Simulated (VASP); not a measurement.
# Os4O in VASP: relaxation of the atoms with PBEsol

Aim: the relaxation of the atoms of Os4O with PBEsol.

Program: VASP 6.6.1. These are calculated values, not measurements. Logs are shortened: lines on timing, memory, paths and dates and some standing lists are left out, and cuts for length are marked.

## Step 1: The cell of the first run

The cell holds a slab with vacuum, 5 atoms: a = 2.701 Å, b = 2.701 Å, c = 24.730 Å, α = 90.00°, β = 90.00°, γ = 90.00°.

## Step 2: Relaxation of the atoms, PBEsol

Contents of INCAR:

```
SYSTEM = Os4O
  PREC = Accurate
  ENCUT = 520
  EDIFF = 1E-7
  ISMEAR = 0
  SIGMA = 0.1
  LREAL = .False.
  LASPH = .True.
  NELM = 120
  ALGO = Normal
  ISIF = 2
  LWAVE = .False.
  LCHARG = .False.
  LDIPOL = .True.
  IDIPOL = 3
  DIPOL = 0.5 0.5 0.489
  GGA = PS
  IBRION = 2
  NSW = 90
  EDIFFG = -0.03
  GGA_COMPAT = .False.
  NELMIN = 4
  NELMDL = -8
```

Contents of KPOINTS:

```
Automatic mesh
0
Gamma
  11 11 1
  0 0 0
```

Contents of POSCAR:

```
Os4O
1.0
    2.7013757170      0.0000000000      0.0000000000
    0.0000000000      2.7013757170      0.0000000000
    0.0000000000      0.0000000000     24.7304832641
Os O
4 1
Selective dynamics
Direct
    0.5000000000      0.5000000000      0.3437053740  F F F
    0.0000000000      0.0000000000      0.4209445071  F F F
    0.5000000000      0.5000000000      0.5005103018  T T T
    0.0000000000      0.0000000000      0.5722021066  T T T
    0.5000000000      0.5000000000      0.6077857218  T T T
```

Potentials or basis: VASP PAW PBE potentials, release 64 (Os, O).

Command:

```
cat potpaw_PBE.64/Os/POTCAR potpaw_PBE.64/O/POTCAR > POTCAR
mpirun -np 1 vasp_std > vasp.out
```

OUTCAR:

```text
SYSTEM = Os4O
   PREC = Accurate
   ENCUT = 520
   EDIFF = 1E-7
   ISMEAR = 0
   LREAL = .False.
   LASPH = .True.
   NELM = 120
   ISIF = 2
   GGA = PS
   IBRION = 2
   NSW = 90
   EDIFFG = -0.03
   NELMIN = 4
   NELMDL = -8

 ion  position               nearest neighbor table
   1  0.500  0.500  0.344-   2 2.70   2 2.70   2 2.70   2 2.70
   2  0.000  0.000  0.421-   1 2.70   1 2.70   1 2.70   1 2.70   3 2.74   3 2.74   3 2.74   3 2.74

   3  0.500  0.500  0.501-   4 2.61   4 2.61   4 2.61   4 2.61   5 2.65   2 2.74   2 2.74   2 2.74
                             2 2.74
   4  0.000  0.000  0.572-   5 2.10   5 2.10   5 2.10   5 2.10   3 2.61   3 2.61   3 2.61   3 2.61

   5  0.500  0.500  0.608-   4 2.10   4 2.10   4 2.10   4 2.10   3 2.65

  LATTYP: Found a simple tetragonal cell.
 ALAT       =     2.7013757170
 C/A-ratio  =     9.1547736616

  Lattice vectors:

 A1 = (   2.7013757170,   0.0000000000,   0.0000000000)
 A2 = (   0.0000000000,   2.7013757170,   0.0000000000)
 A3 = (   0.0000000000,   0.0000000000,  24.7304832641)

Analysis of symmetry for initial positions (statically):
=====================================================================
 Subroutine PRICEL returns:
 Original cell was already a primitive cell.

 Routine SETGRP: Setting up the symmetry group for a
 simple tetragonal supercell.

 Subroutine GETGRP returns: Found  8 space group operations
 (whereof  8 operations were pure point group operations)
 out of a pool of 16 trial point group operations.

The static configuration has the point symmetry C_4v.

Analysis of symmetry for dynamics (positions and initial velocities):
=====================================================================
 Subroutine PRICEL returns:
 Original cell was already a primitive cell.

 Routine SETGRP: Setting up the symmetry group for a
 simple tetragonal supercell.

 Subroutine GETGRP returns: Found  8 space group operations
 (whereof  8 operations were pure point group operations)
 out of a pool of 16 trial point group operations.

The dynamic configuration has the point symmetry C_4v.

Analysis of constrained symmetry for selective dynamics:
=====================================================================
 Subroutine PRICEL returns:
 Original cell was already a primitive cell.

 Routine SETGRP: Setting up the symmetry group for a
 simple tetragonal supercell.

 Subroutine GETGRP returns: Found  8 space group operations
 (whereof  8 operations were pure point group operations)
 out of a pool of 16 trial point group operations.

The constrained configuration has the point symmetry C_4v.

 Subroutine INISYM returns: Found  8 space group operations
 (whereof  8 operations are pure point group operations),
 and found     1 'primitive' translations

----------------------------------------------------------------------------------------

                                     Primitive cell

  volume of cell :     180.4690

  direct lattice vectors                    reciprocal lattice vectors
     2.701375717  0.000000000  0.000000000     0.370181754  0.000000000  0.000000000
     0.000000000  2.701375717  0.000000000     0.000000000  0.370181754  0.000000000
     0.000000000  0.000000000 24.730483264     0.000000000  0.000000000  0.040435926

  length of vectors
     2.701375717  2.701375717 24.730483264     0.370181754  0.370181754  0.040435926

  position of ions in fractional coordinates (direct lattice)
     0.500000000  0.500000000  0.343705374
     0.000000000  0.000000000  0.420944507
     0.500000000  0.500000000  0.500510302
[... 25 lines left out ...]

  Length of vectors
     0.033652887  0.033652887  0.040435926

  Shift w.r.t. Gamma in fractional coordinates (k-lattice)
     0.000000000  0.000000000  0.000000000

 Subroutine IBZKPT returns following result:
 ===========================================

 Found     21 irreducible k-points:

 Following reciprocal coordinates:
            Coordinates               Weight
  0.000000  0.000000  0.000000      1.000000
  0.090909  0.000000  0.000000      4.000000
  0.181818  0.000000  0.000000      4.000000
  0.272727  0.000000  0.000000      4.000000
  0.363636  0.000000  0.000000      4.000000
  0.454545  0.000000  0.000000      4.000000
[... 13 lines left out ...]
  0.454545  0.363636  0.000000      8.000000
  0.454545  0.454545  0.000000      4.000000
   k-points           NKPTS =     21   k-points in BZ     NKDIM =     21   number of bands    NBANDS=     23
   number of dos      NEDOS =    301   number of ions     NIONS =      5
   total plane-waves  NPLWV =  76800
   dimension x,y,z NGX =    20 NGY =   20 NGZ =  192
   dimension x,y,z NGXF=    40 NGYF=   40 NGZF=  384
   ions per type =               4   1
   NGX,Y,Z   is equivalent  to a cutoff of  12.31, 12.31, 12.91 a.u.
   NGXF,Y,Z  is equivalent  to a cutoff of  24.62, 24.62, 25.81 a.u.
 SYSTEM =  Os4O
   PREC   = accura    normal or accurate (medium, high low for compatibility)
   ISTART =      0    job   : 0-new  1-cont  2-samecut
   ICHARG =      2    charge: 1-file 2-atom 10-const
   ISPIN  =      1    spin polarized calculation?
   LNONCOLLINEAR =      F non collinear calculations
   LSORBIT =      F    spin-orbit coupling
   LASPH  =      T    aspherical Exc in radial PAW
   ENCUT  =  520.0 eV  38.22 Ry    6.18 a.u.   5.02  5.02 45.98*2*pi/ulx,y,z
   NELM   =    120;   NELMIN=  4; NELMDL= -8     # of ELM steps
   EDIFF  = 0.1E-06   stopping-criterion for ELM
   LREAL  =      F    real-space projection
   EDIFFG = -.3E-01   stopping-criterion for IOM
   NSW    =     90    number of steps for IOM
   IBRION =      2    ionic relax: 0-MD 1-quasi-New 2-CG
   NFREE  =      1    steps in history (QN), initial steepest desc. (CG)
   ISIF   =      2    stress and relaxation
   ISYM   =      2    0-nonsym 1-usesym 2-fastsym
   POTIM  = 0.5000    time-step for ionic-motion
   TEBEG  =    0.0;   TEEND  =   0.0 temperature during run
   PSTRESS=    0.0 pullay stress
   NELECT =      38.0000    total number of electrons
   NUPDOWN=      -1.0000    fix difference up-down
   EMIN   =  10.00;   EMAX   =-10.00  energy-range for DOS
   EFERMI =   0.00;   METHOD = LEGACY
   ISMEAR =     0;   SIGMA  =   0.10  broadening in eV -4-tet -1-fermi 0-gaus
   EFERMI_NEDOS =   21; number of points for ismear=-14 and -15
   IALGO  =     38    algorithm
   IMIX   =      4    mixing-type and parameters
     AMIX     =   0.40;   BMIX     =  1.00
     AMIX_MAG =   1.60;   BMIX_MAG =  1.00
  volume/ion in A,a.u.               =      36.09       243.57
  Fermi-wavevector in a.u.,A,eV,Ry     =   0.973947  1.840492 12.906107  0.948572
  Thomas-Fermi vector in A             =   2.104367
   LORBIT       =      0    0 simple, 1 ext, 2 COOP (PROOUT), +10 PAW based schemes
   GGA     = PS    functional components
   LHFCALC =     F    Hartree Fock is set to
   AEXX    =    0.0000 exact exchange contribution
   IVDW    =     0    specifies the selected vdW correction
   LEPSILON=     F    determine dielectric tensor
   LRPA    =     F    only Hartree local field effects (RPA)
 conjugate gradient relaxation of ions
 non-spin polarized calculation
 Gauss-broadening in eV      SIGMA  =   0.10
  energy-cutoff  :      520.00
  volume of cell :      180.47
 maximum number of plane-waves:      4905
   NGX = 11   NGY = 11   NGZ = 91

--------------------------------------- Ionic step        1  -------------------------------------------

 number of electron      37.9999987 magnetization

 Free energy of the ion-electron system (eV)
  ---------------------------------------------------
  ext. energy  EPLUGINS =         0.00000000
  ---------------------------------------------------
  free energy    TOTEN  =       -51.06454771 eV

  energy without entropy =      -51.03993226  energy(sigma->0) =      -51.05223999

------------------------ aborting loop because EDIFF is reached ----------------------------------------

 vacuum level on the upper side and lower side of the slab       (xc-potential included)        -0.029        -0.080

  FORCE on cell =-STRESS in cart. coord.  units (eV):
  Direction    XX          YY          ZZ          XY          YZ          ZX
  --------------------------------------------------------------------------------------
  -------------------------------------------------------------------------------------
  Total       -1.0168220     -1.0168220      5.7540987      0.0000000     -0.0000000     -0.0000000
  in kB       -9.0271975     -9.0271975     51.0840483      0.0000000     -0.0000000     -0.0000000
  external PRESSURE =      11.0098844 kB  Pullay stress =       0.0000000 kB
[... 98 lines left out ...]
  FREE ENERGIE OF THE ION-ELECTRON SYSTEM (eV)
  ---------------------------------------------------
  free  energy   TOTEN  =       -51.6682311715 eV

  energy  without entropy=      -51.6427161768  energy(sigma->0) =      -51.65547367

 dipolmoment           0.000000      0.000000     -0.004900 electrons x Angstroem

[... ionic steps 4 to 7 ...]

--------------------------------------- Ionic step        8  -------------------------------------------

 number of electron      37.9999989 magnetization

------------------------ aborting loop because EDIFF is reached ----------------------------------------
[... 73 lines left out ...]
--------------------------------------- Ionic step       10  -------------------------------------------

 number of electron      37.9999989 magnetization

 dipolmoment           0.000000      0.000000      0.059018 electrons x Angstroem

 Free energy of the ion-electron system (eV)
  ---------------------------------------------------
  ext. energy  EPLUGINS =         0.00000000
  ---------------------------------------------------
  free energy    TOTEN  =       -51.75831100 eV

  energy without entropy =      -51.73258639  energy(sigma->0) =      -51.74544869

 E-fermi :  -0.8938     XC(G=0):  -5.5722

 val. band max:       -0.8939209569   @ k =   0.3636   0.3636   0.0000
 cond. band min:      -0.8787254932   @ k =   0.1818   0.0909   0.0000
 fundamental gap:      0.0151954638
 Fermi energy:        -0.8938087393

 k-point     1 :       0.0000    0.0000    0.0000
  band No.  band energies     occupation
      1     -20.3856      2.00000
      2     -10.9728      2.00000
      3      -9.1396      2.00000
      4      -8.5764      2.00000
      5      -7.7821      2.00000
      6      -7.7471      2.00000
[... 535 lines left out ...]
     22       1.9658      0.00000
     23       2.0103      0.00000

------------------------ aborting loop because EDIFF is reached ----------------------------------------

 vacuum level on the upper side and lower side of the slab       (xc-potential included)         0.709        -0.724

  FORCE on cell =-STRESS in cart. coord.  units (eV):
  Direction    XX          YY          ZZ          XY          YZ          ZX
  --------------------------------------------------------------------------------------
  -------------------------------------------------------------------------------------
  Total       -6.3427418     -6.3427418     -2.6573508      0.0000000     -0.0000000      0.0000000
  in kB      -56.3099350    -56.3099350    -23.5915720      0.0000000     -0.0000000      0.0000000
  external PRESSURE =     -45.4038140 kB  Pullay stress =       0.0000000 kB
[... 20 lines left out ...]
  FREE ENERGIE OF THE ION-ELECTRON SYSTEM (eV)
  ---------------------------------------------------
  free  energy   TOTEN  =       -51.7583109956 eV

  energy  without entropy=      -51.7325863938  energy(sigma->0) =      -51.74544869

 reached required accuracy - stopping structural energy minimisation

 vacuum level on the upper side and lower side of the slab         5.915         4.452
```

Wall time 22 min (1 thread of Intel Xeon Platinum 8375C at 2.90GHz (Ice Lake), shared host); peak memory 0.31 GiB.

Results:

```yaml
Free_energy: -51.7583 eV
Energy_gained_by_relaxing: 138.8 meV/atom
Ionic_steps: 10
Band_gap_on_the_k_mesh: zero (bands 19 and 20 overlap by 2.38 eV)
```

Step by step:
| step | energy change (eV) | largest force on free atoms (eV/Å) | pressure (GPa) |
| --- | --- | --- | --- |
| 1 | 0.0000 | 4.3225 | 1.10 |
| 2 | -0.5939 | 0.9648 | -1.85 |
| 3 | -0.6037 | 0.6353 | -1.65 |
| 4 | -0.6305 | 0.4256 | -2.18 |
| 5 | -0.6654 | 0.7228 | -3.66 |
| 6 | -0.6816 | 0.4912 | -3.98 |
| 7 | -0.6933 | 0.1269 | -4.50 |
| 8 | -0.6933 | 0.1064 | -4.49 |
| 9 | -0.6936 | 0.0627 | -4.51 |
| 10 | -0.6938 | 0.0243 | -4.54 |

Final structure:
```cif
data_structure
_symmetry_space_group_name_H-M 'P 1'
_symmetry_Int_Tables_number 1
_cell_length_a 2.7014
_cell_length_b 2.7014
_cell_length_c 24.7305
_cell_angle_alpha 90.000
_cell_angle_beta 90.000
_cell_angle_gamma 90.000
_cell_volume 180.47
loop_
_atom_site_label
_atom_site_type_symbol
_atom_site_fract_x
_atom_site_fract_y
_atom_site_fract_z
_atom_site_occupancy
Os1 Os 0.50000 0.50000 0.34371 1
Os2 Os 0.00000 0.00000 0.42094 1
Os3 Os 0.50000 0.50000 0.50019 1
Os4 Os 0.00000 0.00000 0.57501 1
O1 O 0.50000 0.50000 0.62176 1
```

Levels at points of the mesh, in eV from the Fermi level:
| k point | band 17 | band 18 | band 19 | band 20 | band 21 | band 22 |
| --- | --- | --- | --- | --- | --- | --- |
| (0.00, 0.00, 0.00) | -0.94 | -0.94 | -0.15 | -0.13 | 0.67 | 1.11 |

Caveat: the PAW data sets were made with another functional, which shifts forces and pressure a little; spin-orbit coupling is left out, which moves the levels of the heavy elements.
